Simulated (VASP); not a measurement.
# Ge (a cell with a defect) in VASP: settings compared, part 2 of 2

VASP 6.6.1. The steps go on from the part before.

### 4 Single point, PBEsol

INCAR reads:

```
PREC     = Accurate       # precision mode
ENCUT    = 410            # plane-wave cutoff, eV
EDIFF    = 1E-6           # SCF threshold, eV
ISMEAR   = -1             # smearing method
SIGMA    = 0.01           # smearing width, eV
LREAL    = Auto         
LASPH    = T              # aspherical terms in the spheres
NELM     = 120            # most SCF steps
ALGO     = Normal         # electronic algorithm
ISIF     = 2              # what is computed and relaxed
LWAVE    = F              # write WAVECAR
LCHARG   = F              # write CHGCAR
GGA      = PS             # functional
NBANDS   = 238            # bands
GGA_COMPAT= F
```

KPOINTS reads:

```
Automatic mesh
0
Gamma
  1 1 1
  0.25 0.25 0.25
```

POSCAR reads:

```
Ge
1.0
   -5.6721686400      5.6721686400      5.6721686400
    5.6721686400     -5.6721686400      5.6721686400
    5.6721686400      5.6721686400     -5.6721686400
Ge
31
Direct
   -0.0045781300     -0.0028126200     -0.0067200900
    0.0110499600      0.2608541800      0.7634775200
   -0.0114265100      0.5020239000      0.5001689000
    0.0043968500      0.7475679100      0.2520923300
    0.2525981600     -0.0042597100      0.7484733400
    0.2518899300      0.2387029800      0.5001815400
    0.2711688000      0.5211833500      0.2958917500
    0.2539381800      0.7521078600      0.0069159300
    0.5240445400     -0.0207548200      0.5002793500
    0.4975522400      0.2544349800      0.2520248400
    0.5022083700      0.5040954700      0.0071362600
    0.4756138900      0.7254828000      0.7048496300
    0.7477491100     -0.0023958000      0.2370542500
    0.7472961800      0.2453136100     -0.0064811600
    0.7458049500      0.5025974800      0.7482667100
    0.7281496800      0.7743590700      0.5002241800
    0.0019665100      0.0027824400      0.7471913300
   -0.0001632600      0.2499516500      0.5002280100
   -0.0021842800      0.4949292700      0.2512648700
   -0.0001235600      0.7498860100      0.0002636200
    0.2653775800     -0.0129660500      0.5002891600
    0.2449286500      0.2477166600      0.2512466300
    0.2626743500      0.5127127700      0.0286127000
    0.2467306300      0.7438339300      0.7490872300
    0.5057410300      0.0046933700      0.2528910100
    0.4999645200      0.2499150900      0.0001946900
    0.4939681100      0.4965388700      0.7491639400
    0.7344208200     -0.0157284800     -0.0280756000
    0.7531762300      0.2520760200      0.7476004200
    0.7370012500      0.5155458800      0.5001117700
    0.7549147200      0.7557499500      0.2531837100
```

Potentials or basis: VASP PAW PBE potentials, release 64 (Ge_d).

Launch:

```sh
$ cat potpaw_PBE.64/Ge_d/POTCAR > POTCAR
$ mpirun -np 1 vasp_std > vasp.out
```

OUTCAR:

```text
PREC = Accurate
   ENCUT = 410
   EDIFF = 1E-6
   ISMEAR = -1
   LREAL = Auto
   LASPH = T
   NELM = 120
   ISIF = 2
   GGA = PS

 ion  position               nearest neighbor table
   1  0.995  0.997  0.993-  28 2.46  17 2.46  20 2.47  22 2.48
   2  0.011  0.261  0.763-  17 2.46  29 2.46  18 2.52  23 2.52
   3  0.989  0.502  0.500-  19 2.46  24 2.46  18 2.52  30 2.52
   4  0.004  0.748  0.252-  21 2.46  19 2.46  20 2.47  31 2.48
   5  0.253  0.996  0.748-  21 2.46  24 2.46  26 2.47  17 2.48
   6  0.252  0.239  0.500-  22 2.46  27 2.46  18 2.52  21 2.52
   7  0.271  0.521  0.296-  19 2.48  22 2.48  23 2.57
   8  0.254  0.752  0.007-  23 2.46  25 2.46  20 2.47  24 2.48
   9  0.524  0.979  0.500-  29 2.48  25 2.48  21 2.57
  10  0.498  0.254  0.252-  30 2.46  22 2.46  26 2.47  25 2.48
  11  0.502  0.504  0.007-  23 2.46  31 2.46  26 2.47  27 2.48
  12  0.476  0.725  0.705-  24 2.48  27 2.48  28 2.57
  13  0.748  0.998  0.237-  31 2.46  25 2.46  18 2.52  28 2.52
  14  0.747  0.245  0.994-  28 2.46  29 2.46  26 2.47  19 2.48
  15  0.746  0.503  0.748-  30 2.46  27 2.46  20 2.47  29 2.48
  16  0.728  0.774  0.500-  17 2.48  31 2.48  30 2.57
  17  0.002  0.003  0.747-   2 2.46   1 2.46  16 2.48   5 2.48
[... 242 lines left out ...]
      2     -20.2737      2.00000
      3     -20.2683      2.00000
      4     -20.2662      2.00000
      5     -20.2624      2.00000
      6     -20.2620      2.00000
[... 221 lines left out ...]
    228       5.9254      0.00000
    229       6.0267      0.00000
 [bands above 229 left out]

------------------------ aborting loop because EDIFF is reached ----------------------------------------

  FORCE on cell =-STRESS in cart. coord.  units (eV):
  Direction    XX          YY          ZZ          XY          YZ          ZX
  --------------------------------------------------------------------------------------
  -------------------------------------------------------------------------------------
  Total      -13.5715918    -13.5689976      0.5565159     -0.0090683      0.0668717     -0.0463017
  in kB      -29.7874946    -29.7818007      1.2214643     -0.0199034      0.1467728     -0.1016248
  external PRESSURE =     -19.4492770 kB  Pullay stress =       0.0000000 kB

 VOLUME and BASIS-vectors are now :
 -----------------------------------------------------------------------------
  energy-cutoff  :      410.00
  volume of cell :      729.97
      direct lattice vectors                 reciprocal lattice vectors
    -5.672168640  5.672168640  5.672168640     0.000000000  0.088149706  0.088149706
     5.672168640 -5.672168640  5.672168640     0.088149706  0.000000000  0.088149706
     5.672168640  5.672168640 -5.672168640     0.088149706  0.088149706  0.000000000

 POSITION                                       TOTAL-FORCE (eV/Angst)
 -----------------------------------------------------------------------------------
      5.64407      5.62404      5.66836        -0.005561     -0.005281     -0.008779
      5.74750      2.91364     -2.78829        -0.010024     -0.011708     -0.022710
      0.07725      5.59683      5.61788        -0.014375      0.014066      0.029492
      5.64530     -2.78548      2.83536        -0.011056      0.008629      0.003884
      8.46069      0.03024      2.83532        -0.010122      0.008724      0.006990
      2.76232      2.91191     -0.05439         0.010527     -0.009944      0.028847
[... 23 lines left out ...]
      1.58059      4.09285      4.26794        -0.009275      0.011145     -0.038605
      1.44084      1.43136      7.13264         0.014378     -0.024481     -0.007020
 -----------------------------------------------------------------------------------
    total drift:                               -0.000725      0.000138     -0.002603

  FREE ENERGIE OF THE ION-ELECTRON SYSTEM (eV)
  ---------------------------------------------------
  free  energy   TOTEN  =      -147.0483683253 eV

  energy  without entropy=     -147.0483653331  energy(sigma->0) =     -147.04836683
```

stdout:

```text
POSCAR found type information on POSCAR Ge
 POSCAR found :  1 types and      31 ions
 scaLAPACK will be used
 -----------------------------------------------------------------------------
|                                                                             |
|                                                                             |
|     You enforced a specific xc type in the INCAR file but a different       |
|     I HOPE YOU KNOW WHAT YOU ARE DOING!                                     |
|                                                                             |
 -----------------------------------------------------------------------------

 LDA part: xc-table for (Slater+PW92), standard interpolation
 POSCAR, INCAR and KPOINTS ok, starting setup
 FFT: planning ... GRIDC
 FFT: planning ... GRID_SOFT
 FFT: planning ... GRID
 WAVECAR not read
 entering main loop
```

Wall time 12 min (1 thread of Intel Xeon 8259CL, shared host); peak memory 0.69 GiB.

What came out:

* Free energy: -147.0484 eV
* Pressure: -1.9 GPa
* Largest force: 0.119 eV/Å

Forces in eV/Å, atoms in the order of the input:
```
Ge  -0.006 -0.005 -0.009
Ge  -0.010 -0.012 -0.023
Ge  -0.014  0.014  0.029
Ge  -0.011  0.009  0.004
Ge  -0.010  0.009  0.007
Ge   0.011 -0.010  0.029
Ge  -0.064 -0.061 -0.071
Ge   0.008  0.007 -0.008
Ge   0.057 -0.058  0.072
Ge   0.006 -0.006  0.005
Ge   0.004  0.009 -0.004
Ge   0.061  0.062 -0.069
Ge   0.009  0.010 -0.022
Ge  -0.006 -0.010 -0.005
Ge   0.008 -0.004  0.001
Ge  -0.067  0.066  0.073
Ge   0.026 -0.013 -0.007
Ge   0.000  0.001 -0.005
Ge   0.024  0.008  0.006
Ge  -0.001 -0.002  0.003
Ge   0.015 -0.017 -0.041
Ge   0.008  0.020  0.007
Ge  -0.014 -0.011  0.035
Ge  -0.005 -0.023  0.004
Ge  -0.022  0.007 -0.001
Ge   0.002  0.000 -0.004
Ge  -0.018 -0.010  0.006
Ge   0.013  0.011  0.036
Ge  -0.008  0.022 -0.002
Ge  -0.009  0.011 -0.039
Ge   0.014 -0.024 -0.007
```

Levels at points of the mesh, in eV from the Fermi level:
```csv
k point,band 214,band 215,band 216,band 217,band 218,band 219,band 220,band 221
"(0.25, 0.25, 0.25)",-0.64,-0.64,-0.57,-0.12,0.13,0.13,0.72,0.91
```

Caveat: the k points lie up to 0.78 Å⁻¹ apart; the PAW data sets were made with another functional, which shifts forces and pressure a little.

### 5 Summary

```tsv
level	potentials or basis	cell	pressure (GPa)	largest force (eV/Å)
PBE	VASP PAW PBE potentials, release 64 (Ge_d)	as given, atomic positions A	0.9	0.02
LDA	VASP PAW LDA potentials, release 64 (Ge_d)	as given, atomic positions B	-3.5	0.23
PBEsol	VASP PAW PBE potentials, release 64 (Ge_d)	as given, atomic positions B	-1.9	0.12
```

Alike in all rows: task single point; no spin polarisation; k mesh 1 × 1 × 1, shifted; cutoff (eV) 410; smearing fermi-dirac 0.01 eV.

Caveats: all runs use coarse meshes; the PAW data sets were made with another functional, which shifts forces and pressure a little (at least some runs).

Absolute energies hang on the potentials; compare differences alone.
